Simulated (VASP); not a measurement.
# A slab model of the (0 0 1) face of HfZrC2, part 3 of 4

How does the (0 0 1) face of HfZrC2 behave as a surface? The start is a computed cell from the Materials Project.

VASP 6.6.1; PBE; plane waves and PAW (Hf, C, Zr_sv).

So far. Step 2 (Surface relaxation): The run ended after 8 ionic steps, 0.075 eV below its first step, once the forces on the free atoms met EDIFFG = -0.03. Step 3 (Potential and states of the slab): The vacuum level lies 4.24 eV above the Fermi level at the upper face; the two faces differ by 0.40 eV, the step that the slab's dipole of 0.024 e·Å makes.

## 4. The slab in a field, field -0.2

A field across the slab, with the atoms held, gives the electronic response: the dipole changes linearly with the field, and the energy has a linear term from the slab's own dipole and a quadratic one from its polarisability.

Input file INCAR:

```
SYSTEM = Hf3Zr2C5
PREC = Normal
ENCUT = 400
EDIFF = 1E-06
NELM = 120
ISMEAR = 0
SIGMA = 0.1
LREAL = .FALSE.
ALGO = Fast
GGA = PE
NBANDS = 38
LORBIT = 11
LWAVE = .FALSE.
LCHARG = .FALSE.
KPAR = 2
IDIPOL = 3
LDIPOL = .TRUE.
DIPOL = 0.5 0.5 0.5
EFIELD = -0.2
LVHAR = .TRUE.
```

Input file POSCAR:

```
Hf3Zr2C5
1.0
    3.3062983200      0.0000000000      0.0000000000
    0.0000000000      3.3062983200      0.0000000000
    0.0000000000      0.0000000000     24.3357856000
Hf C Zr
3 5 2
Direct
    0.0000000000      0.0000000000      0.3081881200
    0.0000000000      0.0000000000      0.5000808853
    0.0000000000      0.0000000000      0.6886807373
    0.5000000000      0.5000000000      0.3081881200
    0.0000000000      0.0000000000      0.4040940600
    0.5000000000      0.5000000000      0.5001876514
    0.0000000000      0.0000000000      0.5968898809
    0.5000000000      0.5000000000      0.6927223415
    0.5000000000      0.5000000000      0.4040940600
    0.5000000000      0.5000000000      0.5955733216
```

Input file KPOINTS:

```
Automatic mesh
0
Gamma
6 6 1
0 0 0
```

Potentials, in the order of the species: Hf, C and Zr_sv (PBE family, release 64).

Run with:

```sh
$ mpirun -np 2 vasp_std
```

The log of the run:

```text
[... set-up lines as in an earlier step ...]
 entering main loop
       N       E                     dE             d eps       ncg     rms          rms(c)
DAV:   1     0.356941965505E+03    0.35694E+03   -0.23042E+04   824   0.104E+03
DAV:   2    -0.708531529664E+02   -0.42780E+03   -0.41424E+03   950   0.294E+02
DAV:   3    -0.115086710688E+03   -0.44234E+02   -0.43404E+02  1208   0.826E+01
DAV:   4    -0.118488292031E+03   -0.34016E+01   -0.33961E+01  1280   0.204E+01
DAV:   5    -0.118773654159E+03   -0.28536E+00   -0.28534E+00  1176   0.357E+00    0.426E+01
RMM:   6    -0.995058390935E+02    0.19268E+02   -0.79221E+01   912   0.276E+01    0.211E+01
RMM:   7    -0.106729165737E+03   -0.72233E+01   -0.18463E+01  1145   0.134E+01    0.123E+01
RMM:   8    -0.126178334896E+03   -0.19449E+02   -0.55323E+01  1251   0.142E+01    0.160E+01
RMM:   9    -0.104069531095E+03    0.22109E+02   -0.14390E+01  1051   0.105E+01    0.847E+00
RMM:  10    -0.101073552788E+03    0.29960E+01   -0.24886E+00  1073   0.513E+00    0.579E+00
RMM:  11    -0.100051012856E+03    0.10225E+01   -0.23376E+00  1104   0.400E+00    0.257E+00
RMM:  12    -0.998207442972E+02    0.23027E+00   -0.88616E-01  1232   0.249E+00    0.142E+00
RMM:  13    -0.997662410606E+02    0.54503E-01   -0.14954E-01  1303   0.108E+00    0.117E+00
RMM:  14    -0.997024535367E+02    0.63788E-01   -0.90719E-02  1186   0.936E-01    0.625E-01
RMM:  15    -0.996844632806E+02    0.17990E-01   -0.98810E-02  1232   0.817E-01    0.231E-01
RMM:  16    -0.996855930864E+02   -0.11298E-02   -0.25490E-02  1332   0.474E-01    0.172E-01
RMM:  17    -0.996848237562E+02    0.76933E-03   -0.68622E-03  1241   0.271E-01    0.898E-02
RMM:  18    -0.996850546814E+02   -0.23093E-03   -0.28130E-03  1289   0.157E-01    0.457E-02
RMM:  19    -0.996851819809E+02   -0.12730E-03   -0.13880E-03  1341   0.102E-01    0.368E-02
RMM:  20    -0.996854415943E+02   -0.25961E-03   -0.99729E-04  1301   0.884E-02    0.499E-02
RMM:  21    -0.996855082539E+02   -0.66660E-04   -0.39141E-04  1214   0.672E-02    0.181E-02
RMM:  22    -0.996856493393E+02   -0.14109E-03   -0.29130E-04  1265   0.496E-02    0.175E-02
RMM:  23    -0.996858576096E+02   -0.20827E-03   -0.10883E-04  1238   0.311E-02    0.112E-02
RMM:  24    -0.996859312805E+02   -0.73671E-04   -0.64971E-05  1211   0.220E-02    0.639E-03
RMM:  25    -0.996860564966E+02   -0.12522E-03   -0.33059E-05  1148   0.163E-02    0.520E-03
RMM:  26    -0.996861420856E+02   -0.85589E-04   -0.20175E-05  1026   0.115E-02    0.318E-03
RMM:  27    -0.996861632251E+02   -0.21140E-04   -0.81405E-06   904   0.773E-03    0.265E-03
RMM:  28    -0.996861810046E+02   -0.17780E-04   -0.52628E-06   887   0.646E-03    0.152E-03
RMM:  29    -0.996861855662E+02   -0.45616E-05   -0.18624E-06   720   0.476E-03    0.103E-03
RMM:  30    -0.996861874937E+02   -0.19275E-05   -0.20088E-06   720   0.446E-03    0.700E-04
RMM:  31    -0.996861882312E+02   -0.73753E-06   -0.10778E-06   666   0.389E-03
   1 F= -.99686188E+02 E0= -.99681274E+02  d E =-.982791E-02
```

The job ended after 43 s (2 MPI ranks of Intel Xeon Platinum 8259CL at 2.50GHz (Skylake/Cascade Lake), shared host; peak memory 0.41 GiB).

From OUTCAR (step 4):

```text
The static configuration has the point symmetry C_4v.

 Found     10 irreducible k-points:

   NELECT =      56.0000    total number of electrons

 dipolmoment           0.000000      0.000000     -0.127328 electrons x Angstroem

 E-fermi :   1.4920

 k-point     1 :       0.0000    0.0000    0.0000
  band No.  band energies     occupation
    ...
     21       1.3406      1.96776
     22       1.3440      1.96363
     23       1.3440      1.96363
     24       1.3791      1.88951
     25       1.3791      1.88951
     26       1.6029      0.11670
     27       1.6029      0.11670
     28       2.0479      0.00000
     29       2.0479      0.00000
     30       2.0884      0.00000
    ...

 k-point     2 :       0.1667    0.0000    0.0000
  band No.  band energies     occupation
    ...
     24       0.6009      2.00000
     25       0.6360      2.00000
     26       0.7077      2.00000
     27       1.0587      2.00000
     28       1.3222      1.98368
     29       2.3393      0.00000
     30       2.5385      0.00000
     31       3.0255      0.00000
     32       3.1465      0.00000
     33       3.5655      0.00000
    ...

  Total       -5.8352664     -5.8352664     -2.6564611      0.0000000      0.0000000      0.0000000
  in kB      -35.1432421    -35.1432421    -15.9986967      0.0000000      0.0000000      0.0000000
  external PRESSURE =     -28.7617269 kB  Pullay stress =       0.0000000 kB

 POSITION                                       TOTAL-FORCE (eV/Angst)
 -----------------------------------------------------------------------------------
      0.00000      0.00000      7.50000         0.000000     -0.000000      1.424488
      0.00000      0.00000     12.16986         0.000000     -0.000000     -0.014037
      0.00000      0.00000     16.75959         0.000000     -0.000000      0.034516
      1.65315      1.65315      7.50000         0.000000      0.000000     -0.773875
      0.00000      0.00000      9.83395        -0.000000     -0.000000     -0.689100
      1.65315      1.65315     12.17246         0.000000      0.000000     -0.042770
      0.00000      0.00000     14.52578         0.000000     -0.000000     -0.033366
      1.65315      1.65315     16.85794        -0.000000     -0.000000     -0.048494
      1.65315      1.65315      9.83395         0.000000      0.000000      0.131373
      1.65315      1.65315     14.49374         0.000000     -0.000000      0.011264
 -----------------------------------------------------------------------------------
    total drift:                                0.000000      0.000000      0.002497

  FREE ENERGIE OF THE ION-ELECTRON SYSTEM (eV)
  ---------------------------------------------------
  free  energy   TOTEN  =       -99.6861882312 eV

  energy  without entropy=      -99.6763603174  energy(sigma->0) =      -99.68127427

 vacuum level on the upper side and lower side of the slab         6.866         4.270

 total charge
# of ion       s       p       d       tot
------------------------------------------
    1        0.478   0.628   2.099   3.204
    2        0.488   0.737   2.235   3.459
    3        0.488   0.649   2.157   3.293
    4        0.881   1.447   0.000   2.328
    5        0.882   1.498   0.000   2.380
    6        0.879   1.504   0.000   2.382
    7        0.883   1.513   0.000   2.396
    8        0.883   1.439   0.000   2.322
    9        2.178   6.048   1.629   9.855
   10        2.179   6.049   1.636   9.865
--------------------------------------------------
tot         10.218  21.511   9.755  41.484

[... 8 parts as in an earlier step ...]

[... 5 further parts left out ...]
```

This step gave:

```yaml
electronic_cycles: 31
free_energy_toten: -99.6862 eV
energy_at_zero_smearing: -99.6813 eV
fermi_energy: 1.492 eV
dipole_moment: 0, 0, -0.1273 e·Å
```

The planar average of the electrostatic potential oscillates, so the rows of the table below give means over windows of 2.33 Å about each position, cut where the curve ends. Its maxima inside the range that stand out by 2 % of the span (Å: eV): 4.8: 3.57, 8.7: -0.450, 11.0: -0.521, 13.4: -0.585, 15.6: -0.738, 23.9: 5.37. Its minima: 0.4: 2.78, 7.5: -11.5, 9.8: -19.4, 12.2: -11.8, 14.5: -19.3, 16.7: -11.3.

Zero at the Fermi level. The planar average of the electrostatic potential by height; means over each step:

```
height (Å)  planar average of the electrostatic potential (eV)
      1.17                                                3.02
      3.50                                                3.38
      5.83                                                1.56
      8.16                                               -6.32
     10.48                                               -9.30
     12.82                                               -6.45
     15.14                                               -9.41
     17.48                                               -3.85
     19.80                                                4.47
     22.13                                                5.01
```

Force by atom:

```
atom  x (eV/Å)  y (eV/Å)  z (eV/Å)  size
 Hf1      0.00      0.00      1.42  1.42
 Hf2      0.00      0.00     -0.01  0.01
 Hf3      0.00      0.00      0.03  0.03
  C4      0.00      0.00     -0.77  0.77
  C5      0.00      0.00     -0.69  0.69
  C6      0.00      0.00     -0.04  0.04
  C7      0.00      0.00     -0.03  0.03
  C8      0.00      0.00     -0.05  0.05
 Zr9      0.00      0.00      0.13  0.13
Zr10      0.00      0.00      0.01  0.01
```

Energy at zero smearing: -99.68127 eV.

## 5. The slab in a field, field -0.1

INCAR, as its differences from that of step 4:

```diff
@@ -18,3 +18,3 @@
 DIPOL = 0.5 0.5 0.5
-EFIELD = -0.2
+EFIELD = -0.1
 LVHAR = .TRUE.
```

POSCAR is that of step 4.

KPOINTS is that of step 4.

Run with:

```sh
$ mpirun -np 2 vasp_std
```

The log of the run:

```text
[... set-up lines as in an earlier step ...]
 entering main loop
       N       E                     dE             d eps       ncg     rms          rms(c)
DAV:   1     0.355446438579E+03    0.35545E+03   -0.23060E+04   832   0.104E+03
DAV:   2    -0.710880069559E+02   -0.42653E+03   -0.41339E+03   936   0.293E+02
DAV:   3    -0.115206632755E+03   -0.44119E+02   -0.43194E+02  1210   0.820E+01
DAV:   4    -0.118417323038E+03   -0.32107E+01   -0.32050E+01  1280   0.195E+01
DAV:   5    -0.118684588931E+03   -0.26727E+00   -0.26725E+00  1160   0.342E+00    0.426E+01
RMM:   6    -0.994408505987E+02    0.19244E+02   -0.81216E+01   897   0.278E+01    0.211E+01
RMM:   7    -0.100257082245E+03   -0.81623E+00   -0.16337E+01  1141   0.130E+01    0.693E+00
RMM:   8    -0.104478391350E+03   -0.42213E+01   -0.51336E+00  1144   0.660E+00    0.910E+00
RMM:   9    -0.101207087194E+03    0.32713E+01   -0.34477E+00  1103   0.528E+00    0.410E+00
RMM:  10    -0.998591263010E+02    0.13480E+01   -0.92028E-01  1145   0.302E+00    0.181E+00
RMM:  11    -0.997118770668E+02    0.14725E+00   -0.21591E-01  1174   0.153E+00    0.972E-01
RMM:  12    -0.996765732973E+02    0.35304E-01   -0.18220E-01  1199   0.121E+00    0.539E-01
RMM:  13    -0.996782105126E+02   -0.16372E-02   -0.63041E-02  1250   0.783E-01    0.348E-01
RMM:  14    -0.996768599044E+02    0.13506E-02   -0.17131E-02  1223   0.475E-01    0.196E-01
RMM:  15    -0.996756720725E+02    0.11878E-02   -0.89540E-03  1244   0.272E-01    0.937E-02
RMM:  16    -0.996759149352E+02   -0.24286E-03   -0.34902E-03  1320   0.179E-01    0.632E-02
RMM:  17    -0.996761519904E+02   -0.23706E-03   -0.15088E-03  1304   0.117E-01    0.398E-02
RMM:  18    -0.996763897578E+02   -0.23777E-03   -0.68285E-04  1296   0.758E-02    0.215E-02
RMM:  19    -0.996765709033E+02   -0.18115E-03   -0.36034E-04  1282   0.583E-02    0.192E-02
RMM:  20    -0.996767522219E+02   -0.18132E-03   -0.21362E-04  1241   0.365E-02    0.978E-03
RMM:  21    -0.996768764822E+02   -0.12426E-03   -0.87038E-05  1209   0.238E-02    0.544E-03
RMM:  22    -0.996770062673E+02   -0.12979E-03   -0.39448E-05  1072   0.160E-02    0.591E-03
RMM:  23    -0.996771705719E+02   -0.16430E-03   -0.32429E-05  1086   0.136E-02    0.487E-03
RMM:  24    -0.996772149158E+02   -0.44344E-04   -0.15276E-05   968   0.942E-03    0.292E-03
RMM:  25    -0.996772302261E+02   -0.15310E-04   -0.77991E-06   917   0.734E-03    0.127E-03
RMM:  26    -0.996772324711E+02   -0.22449E-05   -0.20602E-06   770   0.510E-03    0.892E-04
RMM:  27    -0.996772337876E+02   -0.13165E-05   -0.19620E-06   751   0.458E-03    0.262E-04
RMM:  28    -0.996772339063E+02   -0.11877E-06   -0.80966E-07   628   0.380E-03
   1 F= -.99677234E+02 E0= -.99672351E+02  d E =-.976521E-02
```

Wall time 40 s (2 MPI ranks); peak memory 0.4 GiB; 79 s of CPU time.

Parts of OUTCAR (step 5):

```text
   NELECT =      56.0000    total number of electrons

 dipolmoment           0.000000      0.000000     -0.051760 electrons x Angstroem

 E-fermi :   1.4980

 k-point     1 :       0.0000    0.0000    0.0000
  band No.  band energies     occupation
    ...
     21       1.3465      1.96781
     22       1.3498      1.96385
     23       1.3498      1.96385
     24       1.3847      1.89097
     25       1.3847      1.89097
     26       1.6090      0.11647
     27       1.6090      0.11647
     28       2.0541      0.00000
     29       2.0541      0.00000
     30       2.0939      0.00000
    ...

  Total       -5.8422046     -5.8422046     -2.6507924      0.0000000      0.0000000      0.0000000
  in kB      -35.1850281    -35.1850281    -15.9645563      0.0000000      0.0000000      0.0000000
  external PRESSURE =     -28.7782042 kB  Pullay stress =       0.0000000 kB

 POSITION                                       TOTAL-FORCE (eV/Angst)
 -----------------------------------------------------------------------------------
      0.00000      0.00000      7.50000         0.000000      0.000000      1.407118
      0.00000      0.00000     12.16986         0.000000      0.000000     -0.019251
      0.00000      0.00000     16.75959         0.000000      0.000000      0.010913
      1.65315      1.65315      7.50000         0.000000      0.000000     -0.757037
      0.00000      0.00000      9.83395        -0.000000      0.000000     -0.679301
      1.65315      1.65315     12.17246         0.000000     -0.000000     -0.034500
      0.00000      0.00000     14.52578         0.000000      0.000000     -0.022651
      1.65315      1.65315     16.85794        -0.000000      0.000000     -0.029236
      1.65315      1.65315      9.83395         0.000000      0.000000      0.121749
      1.65315      1.65315     14.49374         0.000000      0.000000      0.002196
 -----------------------------------------------------------------------------------
    total drift:                                0.000000      0.000000      0.000651

  FREE ENERGIE OF THE ION-ELECTRON SYSTEM (eV)
  ---------------------------------------------------
  free  energy   TOTEN  =       -99.6772339063 eV

  energy  without entropy=      -99.6674686977  energy(sigma->0) =      -99.67235130

 vacuum level on the upper side and lower side of the slab         6.310         4.814

[... 8 parts as in an earlier step ...]

[... 9 further parts left out ...]
```

This step gave:

```yaml
electronic_cycles: 28
free_energy_toten: -99.6772 eV
energy_at_zero_smearing: -99.6724 eV
fermi_energy: 1.498 eV
dipole_moment: 0, 0, -0.05176 e·Å
```

The planar average of the electrostatic potential oscillates, so the rows of the table below give means over windows of 2.23 Å about each position, cut where the curve ends. Its maxima inside the range that stand out by 2 % of the span (Å: eV): 8.7: -0.445, 11.0: -0.521, 13.4: -0.587, 15.6: -0.744. Its minima: 7.5: -11.5, 9.8: -19.4, 12.2: -11.8, 14.5: -19.3, 16.7: -11.3.

Zero at the Fermi level. The planar average of the electrostatic potential by height; means over each step:

```csv
height (Å),planar average of the electrostatic potential (eV)
1.11,3.44
3.34,3.60
5.57,2.58
7.80,-6.05
10.03,-10.1
12.26,-6.25
14.49,-10.2
16.72,-5.87
18.95,3.68
21.18,4.53
23.41,4.72
```

Force by atom:

```
atom  x (eV/Å)  y (eV/Å)  z (eV/Å)  size
 Hf1      0.00      0.00      1.41  1.41
 Hf2      0.00      0.00     -0.02  0.02
 Hf3      0.00      0.00      0.01  0.01
  C4      0.00      0.00     -0.76  0.76
  C5      0.00      0.00     -0.68  0.68
  C6      0.00      0.00     -0.03  0.03
  C7      0.00      0.00     -0.02  0.02
  C8      0.00      0.00     -0.03  0.03
 Zr9      0.00      0.00      0.12  0.12
Zr10      0.00      0.00      0.00  0.00
```

Energy at zero smearing: -99.67235 eV.

[end of part 3 of 4]

[Lines on the potential files, build, host, timing and source positions are cut from VASP's logs without a mark.]

[Logs are printed without paths, hosts, clocks, repeated set-up lines and the standing remarks that a program may print on its own settings, such as how far it seeks lower states.]

[Hosts, paths, dates, database ids (printed as entryN), source tags and the programs' standing remarks are cut or masked in the printed files.]

[In band tables of VASP the shares of atoms and orbitals are scaled to a sum of 1 inside the atoms' spheres.]

[Runs that stopped without an error message from VASP are left out.]
